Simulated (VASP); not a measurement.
# Ta3Ru (Cmmm) in VASP: single point with PBEsol

Aim: the single point of Ta3Ru with PBEsol.

Everything below comes from runs of VASP 6.6.1. Logs are shortened: lines on timing, memory, paths and dates and some standing lists are left out, and cuts for length are marked.

### 1 The cell of the first run

The structure is orthorhombic, space group Cmmm (No. 65). Conventional cell: a = 3.335 Å, b = 4.729 Å, c = 8.746 Å, α = 90.00°, β = 90.00°, γ = 90.00°. Within 3.5 Å of Ta (site symmetry mm2) lie 4 Ru at 2.66 to 3.14 Å and 10 Ta at 2.84 to 3.33 Å. Within 3.7 Å of Ta (site symmetry mmm) lie 14 Ta at 2.84 to 3.33 Å. Within 3.5 Å of Ru (site symmetry mmm) lie 8 Ta at 2.66 to 3.14 Å and 6 Ru at 2.89 to 3.33 Å.

### 2 Single point, PBEsol (strain +0.0200 x Voigt [1, 1, 0, 0, 0, 0])

Contents of INCAR:

```
PREC = Accurate ; ENCUT = 520
EDIFF = 1E-7 ; ISMEAR = 0
SIGMA = 0.15 ; LREAL = False
LASPH = True ; NELM = 60
ALGO = Fast ; ISIF = 2
LWAVE = False ; LCHARG = False
GGA = PS ; NBANDS = 32
```

Contents of KPOINTS:

```
Automatic mesh
0
Gamma
  18 18 6
```

Contents of POSCAR:

```
Ta3Ru
1.0
    1.6673147394     -2.3644078874      0.0000000000
    1.6673147394      2.3644078874      0.0000000000
    0.0000000000      0.0000000000      8.7457723147
Ta Ru
3 1
Direct
    0.5000000000      0.5000000000      0.7635524492
    0.0000000000      0.0000000000      0.5000000000
    0.5000000000      0.5000000000      0.2364475508
    0.0000000000      0.0000000000      0.0000000000
```

Potentials or basis: VASP PAW PBE potentials, release 64 (Ta_pv, Ru_pv).

The run is started by

```
> cat potpaw_PBE.64/Ta_pv/POTCAR potpaw_PBE.64/Ru_pv/POTCAR > POTCAR
> mpirun -np 1 vasp_std > vasp.out
```

OUTCAR:

```text
PREC = Accurate
   ENCUT = 520
   EDIFF = 1E-7
   ISMEAR = 0
   LREAL = False
   LASPH = True
   NELM = 60
   ISIF = 2
   GGA = PS

 ion  position               nearest neighbor table
   1  0.500  0.500  0.764-   4 2.66   4 2.66   2 2.84   2 2.84   4 3.14   4 3.14   2 3.30   2 3.30

   2  0.000  0.000  0.500-   1 2.84   3 2.84   1 2.84   3 2.84   1 3.30   3 3.30   1 3.30   3 3.30

   3  0.500  0.500  0.236-   4 2.66   4 2.66   2 2.84   2 2.84   4 3.14   4 3.14   2 3.30   2 3.30

   4  0.000  0.000  0.000-   1 2.66   3 2.66   1 2.66   3 2.66   1 3.14   3 3.14   1 3.14   3 3.14

  LATTYP: Found a base centered orthorhombic cell.
 ALAT       =     3.3346294788
 B/A-ratio  =     1.4180933159
 C/A-ratio  =     2.6227118696

  Lattice vectors:

 A1 = (   1.6673147394,  -2.3644078874,   0.0000000000)
 A2 = (   1.6673147394,   2.3644078874,   0.0000000000)
 A3 = (   0.0000000000,   0.0000000000,   8.7457723147)

Analysis of symmetry for initial positions (statically):
=====================================================================
 Subroutine PRICEL returns:
 Original cell was already a primitive cell.

 Routine SETGRP: Setting up the symmetry group for a
 base centered orthorhombic supercell.

 Subroutine GETGRP returns: Found  8 space group operations
 (whereof  8 operations were pure point group operations)
 out of a pool of  8 trial point group operations.

The static configuration has the point symmetry D_2h.

Analysis of symmetry for dynamics (positions and initial velocities):
=====================================================================
 Subroutine PRICEL returns:
 Original cell was already a primitive cell.

 Routine SETGRP: Setting up the symmetry group for a
 base centered orthorhombic supercell.

 Subroutine GETGRP returns: Found  8 space group operations
 (whereof  8 operations were pure point group operations)
 out of a pool of  8 trial point group operations.

The dynamic configuration has the point symmetry D_2h.

 Subroutine INISYM returns: Found  8 space group operations
 (whereof  8 operations are pure point group operations),
 and found     1 'primitive' translations

----------------------------------------------------------------------------------------

                                     Primitive cell

  volume of cell :      68.9554

  direct lattice vectors                    reciprocal lattice vectors
     1.667314739 -2.364407887  0.000000000     0.299883392 -0.211469435  0.000000000
     1.667314739  2.364407887  0.000000000     0.299883392  0.211469435  0.000000000
     0.000000000  0.000000000  8.745772315     0.000000000  0.000000000  0.114340960

  length of vectors
     2.893157980  2.893157980  8.745772315     0.366946005  0.366946005  0.114340960

  position of ions in fractional coordinates (direct lattice)
     0.500000000  0.500000000  0.763552449
     0.000000000  0.000000000  0.500000000
     0.500000000  0.500000000  0.236447551
     0.000000000  0.000000000  0.000000000

  ion indices of the primitive-cell ions
   primitive index   ion index
                 1           1
                 2           2
                 3           3
                 4           4

----------------------------------------------------------------------------------------

 KPOINTS: Automatic mesh

Automatic generation of k-mesh.
 Grid dimensions read from file:
 generate k-points for:   18   18    6

 Generating k-lattice:

  Cartesian coordinates                     Fractional coordinates (reciprocal lattice)
     0.016660188 -0.011748302  0.000000000     0.055555556  0.000000000  0.000000000
     0.016660188  0.011748302  0.000000000     0.000000000  0.055555556  0.000000000
     0.000000000  0.000000000  0.019056827     0.000000000  0.000000000  0.166666667

  Length of vectors
     0.020385889  0.020385889  0.019056827

  Shift w.r.t. Gamma in fractional coordinates (k-lattice)
     0.000000000  0.000000000  0.000000000

 Subroutine IBZKPT returns following result:
 ===========================================

 Found    364 irreducible k-points:

 Following reciprocal coordinates:
            Coordinates               Weight
  0.000000  0.000000  0.000000      1.000000
  0.055556  0.000000  0.000000      4.000000
  0.111111  0.000000  0.000000      4.000000
  0.166667  0.000000  0.000000      4.000000
  0.222222  0.000000  0.000000      4.000000
  0.277778  0.000000  0.000000      4.000000
[... 16 lines left out ...]
 -0.277778  0.055556  0.000000      4.000000
 -0.222222  0.055556  0.000000      4.000000
 [... further k-points ...]
   k-points           NKPTS =    364   k-points in BZ     NKDIM =    364   number of bands    NBANDS=     32
   number of dos      NEDOS =    301   number of ions     NIONS =      4
   total plane-waves  NPLWV =  40320
   dimension x,y,z NGX =    24 NGY =   24 NGZ =   70
   dimension x,y,z NGXF=    48 NGYF=   48 NGZF=  140
   ions per type =               3   1
   NGX,Y,Z   is equivalent  to a cutoff of  13.79, 13.79, 13.31 a.u.
   NGXF,Y,Z  is equivalent  to a cutoff of  27.58, 27.58, 26.61 a.u.
 SYSTEM =  unknown system
   PREC   = accura    normal or accurate (medium, high low for compatibility)
   ISTART =      0    job   : 0-new  1-cont  2-samecut
   ICHARG =      2    charge: 1-file 2-atom 10-const
   ISPIN  =      1    spin polarized calculation?
   LNONCOLLINEAR =      F non collinear calculations
   LSORBIT =      F    spin-orbit coupling
   LASPH  =      T    aspherical Exc in radial PAW
   ENCUT  =  520.0 eV  38.22 Ry    6.18 a.u.   5.38  5.38 16.26*2*pi/ulx,y,z
   NELM   =     60;   NELMIN=  2; NELMDL= -5     # of ELM steps
   EDIFF  = 0.1E-06   stopping-criterion for ELM
   LREAL  =      F    real-space projection
   EDIFFG = 0.1E-05   stopping-criterion for IOM
   NSW    =      0    number of steps for IOM
   IBRION =     -1    ionic relax: 0-MD 1-quasi-New 2-CG
   NFREE  =      0    steps in history (QN), initial steepest desc. (CG)
   ISIF   =      2    stress and relaxation
   ISYM   =      2    0-nonsym 1-usesym 2-fastsym
   POTIM  = 0.5000    time-step for ionic-motion
   TEBEG  =    0.0;   TEEND  =   0.0 temperature during run
   PSTRESS=    0.0 pullay stress
   NELECT =      47.0000    total number of electrons
   NUPDOWN=      -1.0000    fix difference up-down
   EMIN   =  10.00;   EMAX   =-10.00  energy-range for DOS
   EFERMI =   0.00;   METHOD = LEGACY
   ISMEAR =     0;   SIGMA  =   0.15  broadening in eV -4-tet -1-fermi 0-gaus
   EFERMI_NEDOS =   21; number of points for ismear=-14 and -15
   IALGO  =     68    algorithm
   IMIX   =      4    mixing-type and parameters
     AMIX     =   0.40;   BMIX     =  1.00
     AMIX_MAG =   1.60;   BMIX_MAG =  1.00
  volume/ion in A,a.u.               =      17.24       116.33
  Fermi-wavevector in a.u.,A,eV,Ry     =   1.440737  2.722598 28.241930  2.075723
  Thomas-Fermi vector in A             =   2.559448
   LORBIT       =      0    0 simple, 1 ext, 2 COOP (PROOUT), +10 PAW based schemes
   GGA     = PS    functional components
   LHFCALC =     F    Hartree Fock is set to
   AEXX    =    0.0000 exact exchange contribution
   IVDW    =     0    specifies the selected vdW correction
   LEPSILON=     F    determine dielectric tensor
   LRPA    =     F    only Hartree local field effects (RPA)
 non-spin polarized calculation
 RMM-DIIS sequential band-by-band and
 Gauss-broadening in eV      SIGMA  =   0.15
  energy-cutoff  :      520.00
  volume of cell :       68.96
 maximum number of plane-waves:      1882
 NGX is ok and might be reduce to    24
   NGX = 11   NGY = 11   NGZ = 33

 number of electron      46.9999996 magnetization

 Free energy of the ion-electron system (eV)
  ---------------------------------------------------
  ext. energy  EPLUGINS =         0.00000000
  ---------------------------------------------------
  free energy    TOTEN  =       -48.14992264 eV

  energy without entropy =      -48.10382124  energy(sigma->0) =      -48.12687194

 E-fermi :   6.7822     XC(G=0): -12.9341

 val. band max:        6.7816546112   @ k =   0.2222   0.0000   0.3333
 cond. band min:       6.7860893128   @ k =  -0.3333   0.0556   0.3333
 fundamental gap:      0.0044347016
 Fermi energy:         6.7821697379

 k-point     1 :       0.0000    0.0000    0.0000
  band No.  band energies     occupation
      1     -35.9881      2.00000
      2     -35.7973      2.00000
      3     -35.6179      2.00000
      4     -27.5712      2.00000
      5     -27.3294      2.00000
      6     -26.9720      2.00000
[... 24 lines left out ...]
     31      10.2482      0.00000
     32      10.4663      0.00000

 k-point     2 :       0.0556    0.0000    0.0000
  band No.  band energies     occupation
      1     -35.9870      2.00000
      2     -35.8016      2.00000
      3     -35.6228      2.00000
      4     -27.5653      2.00000
      5     -27.3301      2.00000
      6     -26.9819      2.00000
[... 24 lines left out ...]
     31      10.0772      0.00000
     32      10.4429      0.00000

 k-point     3 :       0.1111    0.0000    0.0000
  band No.  band energies     occupation
      1     -35.9841      2.00000
      2     -35.8149      2.00000
      3     -35.6357      2.00000
      4     -27.5487      2.00000
      5     -27.3334      2.00000
      6     -27.0175      2.00000
[... 24 lines left out ...]
     31      10.0135      0.00000
     32      10.3933      0.00000

 k-point     4 :       0.1667    0.0000    0.0000
  band No.  band energies     occupation
      1     -35.9796      2.00000
      2     -35.8384      2.00000
      3     -35.6523      2.00000
      4     -27.5244      2.00000
      5     -27.3424      2.00000
      6     -27.0898      2.00000
[... 654 lines left out ...]
     31      10.6001      0.00000
     32      11.0046      0.00000

 k-point    23 :      -0.2778    0.0556    0.0000
  band No.  band energies     occupation
      1     -35.9681      2.00000
      2     -35.9010      2.00000
      3     -35.6870      2.00000
      4     -27.4984      2.00000
      5     -27.3787      2.00000
      6     -27.2906      2.00000
[... 24 lines left out ...]
     31      10.5347      0.00000
     32      10.8763      0.00000

 k-point    24 :      -0.2222    0.0556    0.0000
  band No.  band energies     occupation
      1     -35.9739      2.00000
      2     -35.8619      2.00000
      3     -35.6751      2.00000
      4     -27.5061      2.00000
      5     -27.3406      2.00000
      6     -27.1777      2.00000
[... 24 lines left out ...]
     31      10.0257      0.00000
     32      10.4197      0.00000

 [... further k-points ...]

------------------------ aborting loop because EDIFF is reached ----------------------------------------

  FORCE on cell =-STRESS in cart. coord.  units (eV):
  Direction    XX          YY          ZZ          XY          YZ          ZX
  --------------------------------------------------------------------------------------
  -------------------------------------------------------------------------------------
  Total       -3.4049934     -4.1619569     -2.9272263     -0.0000000      0.0000000      0.0000000
  in kB      -79.1149765    -96.7030132    -68.0140642     -0.0000000      0.0000000      0.0000000
  external PRESSURE =     -81.2773513 kB  Pullay stress =       0.0000000 kB

 VOLUME and BASIS-vectors are now :
 -----------------------------------------------------------------------------
  energy-cutoff  :      520.00
  volume of cell :       68.96
      direct lattice vectors                 reciprocal lattice vectors
     1.667314739 -2.364407887  0.000000000     0.299883392 -0.211469435  0.000000000
     1.667314739  2.364407887  0.000000000     0.299883392  0.211469435  0.000000000
     0.000000000  0.000000000  8.745772315     0.000000000  0.000000000  0.114340960

 POSITION                                       TOTAL-FORCE (eV/Angst)
 -----------------------------------------------------------------------------------
      1.66731      0.00000      6.67786        -0.000000      0.000000      0.087861
      0.00000      0.00000      4.37289         0.000000      0.000000      0.000000
      1.66731      0.00000      2.06792        -0.000000      0.000000     -0.087861
      0.00000      0.00000      0.00000         0.000000      0.000000      0.000000
 -----------------------------------------------------------------------------------
    total drift:                                0.000000     -0.000000     -0.000000

  FREE ENERGIE OF THE ION-ELECTRON SYSTEM (eV)
  ---------------------------------------------------
  free  energy   TOTEN  =       -48.1499226431 eV

  energy  without entropy=      -48.1038212378  energy(sigma->0) =      -48.12687194
```

It took 13 min on 1 thread of Intel Xeon 6975P-C (Granite Rapids), shared host; peak memory 0.72 GiB.

Results:

* Free energy: -48.1499 eV
* Pressure: -8.1 GPa
* Largest force: 0.088 eV/Å
* Band gap on the k mesh: zero (an odd number of electrons rules out a gap without spin polarisation)

Forces on the atoms (eV/Å):
```
Ta   0.000  0.000  0.088
Ta   0.000  0.000  0.000
Ta   0.000  0.000 -0.088
Ru   0.000  0.000  0.000
```

Caveat: the cell differs from its parent crystal (strain +0.0200 x Voigt [1, 1, 0, 0, 0, 0]); the cell stands under tension; the PAW data sets were made with another functional, which shifts forces and pressure a little; spin-orbit coupling is left out, which moves the levels of the heavy elements.
